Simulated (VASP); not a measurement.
# Na5Bi2 (a cell with a defect) in VASP: further runs

Runs on Na5Bi2 (a cell with a defect). Level: PBE. Tasks: single point.

All numbers are computed with VASP 6.6.1; they aren't measurements. Logs are shortened: lines on timing, memory, paths and dates and some standing lists are left out, and cuts for length are marked.

## (1) The structure

The cell holds a defect, 7 atoms: a = 5.460 Å, b = 5.460 Å, c = 9.676 Å, α = 90.00°, β = 90.00°, γ = 120.00°.

## (2) Single point, PBE

The input, INCAR:

```
  PREC = Accurate
  ENCUT = 520
  EDIFF = 1E-6
  ISMEAR = 1
  SIGMA = 0.15
  LREAL = F
  LASPH = T
  NELM = 100
  ALGO = Fast
  ISIF = 2
  LWAVE = F
  LCHARG = T
  GGA = PE
  LELF = T
  LVHAR = T
  NBANDS = 42
```

The input, KPOINTS:

```
regular mesh
0
Gamma
  3 3 2
```

The input, POSCAR:

```
Na5Bi2
1.0
    5.4598920000      0.0000000000      0.0000000000
   -2.7299460000      4.7284090000      0.0000000000
    0.0000000000      0.0000000000      9.6760760000
Bi Na
2 5
Direct
    0.3319480309      0.6645004694      0.2443854306
    0.6652531796      0.3314909941      0.7382464751
   -0.0013847315     -0.0021654218      0.2519376656
   -0.0014139744     -0.0018268301      0.7772424483
    0.6652774335      0.3312816214      0.0632037202
    0.3319230799      0.6647677898      0.6742375732
    0.6652805304      0.3312171176      0.4140138006
```

Potentials or basis: VASP PAW PBE potentials, release 64 (Bi_d, Na_pv).

Run with:

```sh
$ cat potpaw_PBE.64/Bi_d/POTCAR potpaw_PBE.64/Na_pv/POTCAR > POTCAR
$ mpirun -np 1 vasp_std > vasp.out
```

OUTCAR:

```text
PREC = Accurate
   ENCUT = 520
   EDIFF = 1E-6
   ISMEAR = 1
   LREAL = F
   LASPH = T
   NELM = 100
   ISIF = 2
   GGA = PE

 ion  position               nearest neighbor table
   1  0.332  0.665  0.244-   3 3.15   3 3.15   3 3.15
   2  0.665  0.331  0.738-   7 3.14   5 3.14   4 3.17   4 3.17   4 3.17   6 3.21   6 3.21   6 3.21

   3  0.999  0.998  0.252-   1 3.15   1 3.15   1 3.15
   4  0.999  0.998  0.777-   2 3.17   2 3.17   2 3.17
   5  0.665  0.331  0.063-   2 3.14
   6  0.332  0.665  0.674-   2 3.21   2 3.21   2 3.21
   7  0.665  0.331  0.414-   2 3.14

  LATTYP: Found a hexagonal cell.
 ALAT       =     5.4598920000
 C/A-ratio  =     1.7722101463

  Lattice vectors:

 A1 = (   5.4598920000,   0.0000000000,   0.0000000000)
 A2 = (  -2.7299460000,   4.7284090000,   0.0000000000)
 A3 = (   0.0000000000,   0.0000000000,   9.6760760000)

Analysis of symmetry for initial positions (statically):
=====================================================================
 Subroutine PRICEL returns:
 Original cell was already a primitive cell.

 Routine SETGRP: Setting up the symmetry group for a
 hexagonal supercell.

 Subroutine GETGRP returns: Found  1 space group operations
 (whereof  1 operations were pure point group operations)
 out of a pool of 24 trial point group operations.

The static configuration has the point symmetry C_1 .

Analysis of symmetry for dynamics (positions and initial velocities):
=====================================================================
 Subroutine PRICEL returns:
 Original cell was already a primitive cell.

 Routine SETGRP: Setting up the symmetry group for a
 hexagonal supercell.

 Subroutine GETGRP returns: Found  1 space group operations
 (whereof  1 operations were pure point group operations)
 out of a pool of 24 trial point group operations.

The dynamic configuration has the point symmetry C_1 .

 Subroutine INISYM returns: Found  1 space group operations
 (whereof  1 operations are pure point group operations),
 and found     1 'primitive' translations

----------------------------------------------------------------------------------------

                                     Primitive cell

  volume of cell :     249.8034

  direct lattice vectors                    reciprocal lattice vectors
     5.459892000  0.000000000  0.000000000     0.183153806  0.105743814  0.000000000
    -2.729946000  4.728409000  0.000000000     0.000000000  0.211487627  0.000000000
     0.000000000  0.000000000  9.676076000     0.000000000  0.000000000  0.103347679

  length of vectors
     5.459892000  5.459895313  9.676076000     0.211487756  0.211487627  0.103347679

  position of ions in fractional coordinates (direct lattice)
     0.331948031  0.664500469  0.244385431
     0.665253180  0.331490994  0.738246475
     0.998615268  0.997834578  0.251937666
     0.998586026  0.998173170  0.777242448
     0.665277434  0.331281621  0.063203720
     0.331923080  0.664767790  0.674237573
     0.665280530  0.331217118  0.414013801

  ion indices of the primitive-cell ions
   primitive index   ion index
                 1           1
                 2           2
                 3           3
                 4           4
                 5           5
                 6           6
                 7           7

----------------------------------------------------------------------------------------

 KPOINTS: regular mesh

Automatic generation of k-mesh.
 Grid dimensions read from file:
 generate k-points for:    3    3    2

 Generating k-lattice:

  Cartesian coordinates                     Fractional coordinates (reciprocal lattice)
     0.061051269  0.035247938  0.000000000     0.333333333 -0.000000000  0.000000000
     0.000000000  0.070495876  0.000000000     0.000000000  0.333333333  0.000000000
     0.000000000  0.000000000  0.051673840     0.000000000  0.000000000  0.500000000

  Length of vectors
     0.070495919  0.070495876  0.051673840

  Shift w.r.t. Gamma in fractional coordinates (k-lattice)
     0.000000000  0.000000000  0.000000000

 Subroutine IBZKPT returns following result:
 ===========================================

 Found     10 irreducible k-points:

 Following reciprocal coordinates:
            Coordinates               Weight
  0.000000  0.000000  0.000000      1.000000
  0.333333  0.000000  0.000000      2.000000
  0.000000  0.333333  0.000000      2.000000
 -0.333333  0.333333  0.000000      2.000000
  0.333333  0.333333  0.000000      2.000000
  0.000000  0.000000  0.500000      1.000000
  0.333333  0.000000  0.500000      2.000000
  0.000000  0.333333  0.500000      2.000000
 -0.333333  0.333333  0.500000      2.000000
  0.333333  0.333333  0.500000      2.000000
   k-points           NKPTS =     10   k-points in BZ     NKDIM =     10   number of bands    NBANDS=     42
   number of dos      NEDOS =    301   number of ions     NIONS =      7
   total plane-waves  NPLWV = 127008
   dimension x,y,z NGX =    42 NGY =   42 NGZ =   72
   dimension x,y,z NGXF=    84 NGYF=   84 NGZF=  144
   ions per type =               2   5
   NGX,Y,Z   is equivalent  to a cutoff of  12.79, 12.79, 12.37 a.u.
   NGXF,Y,Z  is equivalent  to a cutoff of  25.58, 25.58, 24.74 a.u.
 SYSTEM =  unknown system
   PREC   = accura    normal or accurate (medium, high low for compatibility)
   ISTART =      0    job   : 0-new  1-cont  2-samecut
   ICHARG =      2    charge: 1-file 2-atom 10-const
   ISPIN  =      1    spin polarized calculation?
   LNONCOLLINEAR =      F non collinear calculations
   LSORBIT =      F    spin-orbit coupling
   LASPH  =      T    aspherical Exc in radial PAW
   ENCUT  =  520.0 eV  38.22 Ry    6.18 a.u.  10.15 10.15 17.99*2*pi/ulx,y,z
   NELM   =    100;   NELMIN=  2; NELMDL= -5     # of ELM steps
   EDIFF  = 0.1E-05   stopping-criterion for ELM
   LREAL  =      F    real-space projection
   EDIFFG = 0.1E-04   stopping-criterion for IOM
   NSW    =      0    number of steps for IOM
   IBRION =     -1    ionic relax: 0-MD 1-quasi-New 2-CG
   NFREE  =      0    steps in history (QN), initial steepest desc. (CG)
   ISIF   =      2    stress and relaxation
   ISYM   =      2    0-nonsym 1-usesym 2-fastsym
   POTIM  = 0.5000    time-step for ionic-motion
   TEBEG  =    0.0;   TEEND  =   0.0 temperature during run
   PSTRESS=    0.0 pullay stress
   NELECT =      65.0000    total number of electrons
   NUPDOWN=      -1.0000    fix difference up-down
   EMIN   =  10.00;   EMAX   =-10.00  energy-range for DOS
   EFERMI =   0.00;   METHOD = LEGACY
   ISMEAR =     1;   SIGMA  =   0.15  broadening in eV -4-tet -1-fermi 0-gaus
   EFERMI_NEDOS =   21; number of points for ismear=-14 and -15
   IALGO  =     68    algorithm
   IMIX   =      4    mixing-type and parameters
     AMIX     =   0.40;   BMIX     =  1.00
     AMIX_MAG =   1.60;   BMIX_MAG =  1.00
  volume/ion in A,a.u.               =      35.69       240.82
  Fermi-wavevector in a.u.,A,eV,Ry     =   1.045153  1.975053 14.862250  1.092345
  Thomas-Fermi vector in A             =   2.179936
   LORBIT       =      0    0 simple, 1 ext, 2 COOP (PROOUT), +10 PAW based schemes
   GGA     = PE    functional components
   LHFCALC =     F    Hartree Fock is set to
   AEXX    =    0.0000 exact exchange contribution
   IVDW    =     0    specifies the selected vdW correction
   LEPSILON=     F    determine dielectric tensor
   LRPA    =     F    only Hartree local field effects (RPA)
 non-spin polarized calculation
 RMM-DIIS sequential band-by-band and
 Methfessel and Paxton  Order N= 1 SIGMA  =   0.15
  energy-cutoff  :      520.00
  volume of cell :      249.80
 maximum number of plane-waves:      6738
 NGX is ok and might be reduce to    42
   NGX = 21   NGY = 21   NGZ = 35

 number of electron      65.0000012 magnetization

 Free energy of the ion-electron system (eV)
  ---------------------------------------------------
  ext. energy  EPLUGINS =         0.00000000
  ---------------------------------------------------
  free energy    TOTEN  =       -15.89484343 eV

  energy without entropy =      -15.87442965  energy(sigma->0) =      -15.88803884

 E-fermi :   1.1228     XC(G=0):  -7.2175

 val. band max:        1.1137182635   @ k =   0.0000   0.3333   0.0000
 cond. band min:       1.1308840541   @ k =   0.0000   0.0000   0.5000
 fundamental gap:      0.0171657906
 Fermi energy:         1.1227847475

 k-point     1 :       0.0000    0.0000    0.0000
  band No.  band energies     occupation
      1     -23.0357      2.00000
      2     -23.0357      2.00000
      3     -23.0288      2.00000
      4     -22.9873      2.00000
      5     -22.9622      2.00000
      6     -22.9622      2.00000
[... 34 lines left out ...]
     41       5.6943      0.00000
     42       6.7478      0.00000

 k-point     2 :       0.3333    0.0000    0.0000
  band No.  band energies     occupation
      1     -23.0362      2.00000
      2     -23.0359      2.00000
      3     -23.0291      2.00000
      4     -22.9882      2.00000
      5     -22.9629      2.00000
      6     -22.9598      2.00000
[... 34 lines left out ...]
     41       6.6738      0.00000
     42       6.6824      0.00000

 k-point     3 :       0.0000    0.3333    0.0000
  band No.  band energies     occupation
      1     -23.0362      2.00000
      2     -23.0359      2.00000
      3     -23.0291      2.00000
      4     -22.9882      2.00000
      5     -22.9629      2.00000
      6     -22.9598      2.00000
[... 267 lines left out ...]
      4     -22.9882      2.00000
      5     -22.9629      2.00000
      6     -22.9598      2.00000
[... 34 lines left out ...]
     41       6.2608      0.00000
     42       6.6776      0.00000

 k-point    10 :       0.3333    0.3333    0.5000
  band No.  band energies     occupation
      1     -23.0363      2.00000
      2     -23.0362      2.00000
      3     -23.0287      2.00000
      4     -22.9886      2.00000
      5     -22.9642      2.00000
      6     -22.9571      2.00000
[... 34 lines left out ...]
     41       6.4003      0.00000
     42       6.5002      0.00000

------------------------ aborting loop because EDIFF is reached ----------------------------------------

  FORCE on cell =-STRESS in cart. coord.  units (eV):
  Direction    XX          YY          ZZ          XY          YZ          ZX
  --------------------------------------------------------------------------------------
  -------------------------------------------------------------------------------------
  Total        0.2778875      0.2756882     -0.3788424     -0.0008339     -0.0008476      0.0004724
  in kB        1.7823017      1.7681962     -2.4298014     -0.0053484     -0.0054361      0.0030296
  external PRESSURE =       0.3735655 kB  Pullay stress =       0.0000000 kB

 VOLUME and BASIS-vectors are now :
 -----------------------------------------------------------------------------
  energy-cutoff  :      520.00
  volume of cell :      249.80
      direct lattice vectors                 reciprocal lattice vectors
     5.459892000  0.000000000  0.000000000     0.183153806  0.105743814  0.000000000
    -2.729946000  4.728409000  0.000000000     0.000000000  0.211487627  0.000000000
     0.000000000  0.000000000  9.676076000     0.000000000  0.000000000  0.103347679

 POSITION                                       TOTAL-FORCE (eV/Angst)
 -----------------------------------------------------------------------------------
     -0.00165      3.14203      2.36469        -0.000026      0.000432      0.039472
      2.72726      1.56742      7.14333         0.000184     -0.000063      0.008677
      2.72830      4.71817      2.43777        -0.000113      0.000064      0.014801
      2.72721      4.71977      7.52066         0.000176     -0.000411      0.141242
      2.72796      1.56644      0.61156         0.000030     -0.000167     -0.018140
     -0.00252      3.14329      6.52397        -0.000206      0.000227     -0.225007
      2.72816      1.56613      4.00603        -0.000045     -0.000082      0.038955
 -----------------------------------------------------------------------------------
    total drift:                                0.000604      0.002614     -0.000901

  FREE ENERGIE OF THE ION-ELECTRON SYSTEM (eV)
  ---------------------------------------------------
  free  energy   TOTEN  =       -15.8948434278 eV

  energy  without entropy=      -15.8744296516  energy(sigma->0) =      -15.88803884
```

Wall time 56 s (1 thread of Intel Xeon 6975P-C (Granite Rapids), shared host); peak memory 0.38 GiB.

Results:

```
Free energy            : -15.8948 eV
Pressure               : 0.0 GPa
Largest force          : 0.225 eV/Å
Band gap on the k mesh : none (metal or under the smearing width)
```

Forces on the atoms (eV/Å):
```
Bi   0.000  0.000  0.039
Bi   0.000  0.000  0.009
Na   0.000  0.000  0.015
Na   0.000  0.000  0.141
Na   0.000  0.000 -0.018
Na   0.000  0.000 -0.225
Na   0.000  0.000  0.039
```

Caveat: the k mesh is coarse (spacing up to 0.44 Å⁻¹), so the values aren't converged; spin-orbit coupling is left out, which moves the levels of the heavy elements.

## (3) Single point, PBE

The input, INCAR:

```
PREC = Accurate
ENCUT = 520
EDIFF = 1E-6
ISMEAR = 1
SIGMA = 0.15
LREAL = False
LASPH = True
NELM = 60
ALGO = Fast
ISIF = 2
LWAVE = False
LCHARG = False
GGA = PE
NBANDS = 42
```

The input, KPOINTS:

```
Automatic mesh
0
Gamma
  3 3 2
```

The input, POSCAR:

```
Na5Bi2
1.0
    5.4598920000      0.0000000000      0.0000000000
   -2.7299460000      4.7284090000      0.0000000000
    0.0000000000      0.0000000000      9.6760760000
Bi Na
2 5
Direct
    0.3318427016      0.6644004357      0.2383132377
    0.6651496026      0.3314622318      0.7261373309
   -0.0014885050     -0.0022682048      0.2591946363
   -0.0015175398     -0.0018431147      0.8022481427
    0.6651710084      0.3312281150      0.0535767805
    0.3318190201      0.6646908083      0.5984481726
    0.6651871668      0.3311289273      0.4024326597
```

Potentials or basis: VASP PAW PBE potentials, release 64 (Bi_d, Na_pv).

Run with:

```sh
$ cat potpaw_PBE.64/Bi_d/POTCAR potpaw_PBE.64/Na_pv/POTCAR > POTCAR
$ mpirun -np 1 vasp_std > vasp.out
```

OUTCAR:

```text
PREC = Accurate
   ENCUT = 520
   EDIFF = 1E-6
   ISMEAR = 1
   LREAL = False
   LASPH = True
   NELM = 60
   ISIF = 2
   GGA = PE

 ion  position               nearest neighbor table
   1  0.332  0.664  0.238-   3 3.16   3 3.16   3 3.16
   2  0.665  0.331  0.726-   7 3.13   5 3.17   4 3.24   4 3.24   4 3.24
   3  0.999  0.998  0.259-   1 3.16   1 3.16   1 3.16
   4  0.998  0.998  0.802-   2 3.24   2 3.24   2 3.24
   5  0.665  0.331  0.054-   2 3.17
   6  0.332  0.665  0.598-
   7  0.665  0.331  0.402-   2 3.13

  LATTYP: Found a hexagonal cell.
 ALAT       =     5.4598920000
 C/A-ratio  =     1.7722101463

  Lattice vectors:

 A1 = (   5.4598920000,   0.0000000000,   0.0000000000)
 A2 = (  -2.7299460000,   4.7284090000,   0.0000000000)
 A3 = (   0.0000000000,   0.0000000000,   9.6760760000)

Analysis of symmetry for initial positions (statically):
=====================================================================
 Subroutine PRICEL returns:
 Original cell was already a primitive cell.
[... 171 lines left out ...]
 cond. band min:       1.1325674577   @ k =   0.0000   0.0000   0.5000
 fundamental gap:      0.0282801105
 Fermi energy:         1.1246145377

 k-point     1 :       0.0000    0.0000    0.0000
  band No.  band energies     occupation
      1     -23.0605      2.00000
      2     -23.0604      2.00000
      3     -23.0500      2.00000
      4     -23.0032      2.00000
      5     -22.9882      2.00000
      6     -22.9625      2.00000
[... 439 lines left out ...]
     41       6.3534      0.00000
     42       6.5184      0.00000

------------------------ aborting loop because EDIFF is reached ----------------------------------------

  FORCE on cell =-STRESS in cart. coord.  units (eV):
  Direction    XX          YY          ZZ          XY          YZ          ZX
  --------------------------------------------------------------------------------------
  -------------------------------------------------------------------------------------
  Total       -0.8946531     -0.8975244     -0.1396860     -0.0011476     -0.0014811      0.0008734
  in kB       -5.7380841     -5.7564998     -0.8959113     -0.0073605     -0.0094993      0.0056019
  external PRESSURE =      -4.1301650 kB  Pullay stress =       0.0000000 kB

 VOLUME and BASIS-vectors are now :
 -----------------------------------------------------------------------------
  energy-cutoff  :      520.00
  volume of cell :      249.80
      direct lattice vectors                 reciprocal lattice vectors
     5.459892000  0.000000000  0.000000000     0.183153806  0.105743814  0.000000000
    -2.729946000  4.728409000  0.000000000     0.000000000  0.211487627  0.000000000
     0.000000000  0.000000000  9.676076000     0.000000000  0.000000000  0.103347679

 POSITION                                       TOTAL-FORCE (eV/Angst)
 -----------------------------------------------------------------------------------
     -0.00195      3.14156      2.30594        -0.000108      0.000470     -0.002398
      2.72677      1.56729      7.02616         0.000199     -0.000225      0.001805
      2.72801      4.71768      2.50799        -0.000145      0.000150      0.002882
      2.72669      4.71969      7.76261         0.000171     -0.000372      0.006144
      2.72753      1.56618      0.51841        -0.000019     -0.000040      0.001335
     -0.00287      3.14293      5.79063         0.000059     -0.000059     -0.007866
      2.72789      1.56571      3.89397        -0.000157      0.000076     -0.001901
 -----------------------------------------------------------------------------------
    total drift:                                0.000660      0.002394      0.000136

  FREE ENERGIE OF THE ION-ELECTRON SYSTEM (eV)
  ---------------------------------------------------
  free  energy   TOTEN  =       -16.0301807668 eV

  energy  without entropy=      -16.0150768676  energy(sigma->0) =      -16.02514613
```

Run time: 53 s. Hardware: 1 thread of Intel Xeon 6975P-C (Granite Rapids), shared host; peak memory 0.38 GiB.

What came out:

```
Free energy            : -16.0302 eV
Pressure               : -0.4 GPa
Largest force          : 0.008 eV/Å
Band gap on the k mesh : none (metal or under the smearing width)
```

Forces on the atoms (eV/Å):
```
Bi   0.000  0.000 -0.002
Bi   0.000  0.000  0.002
Na   0.000  0.000  0.003
Na   0.000  0.000  0.006
Na   0.000  0.000  0.001
Na   0.000  0.000 -0.008
Na   0.000  0.000 -0.002
```

Stress tensor (GPa, compression positive):
```
-0.57  0.00  0.00
 0.00 -0.58  0.00
 0.00  0.00 -0.09
```

Caveat: the k mesh is coarse (spacing up to 0.44 Å⁻¹), so the values aren't converged; spin-orbit coupling is left out, which moves the levels of the heavy elements.
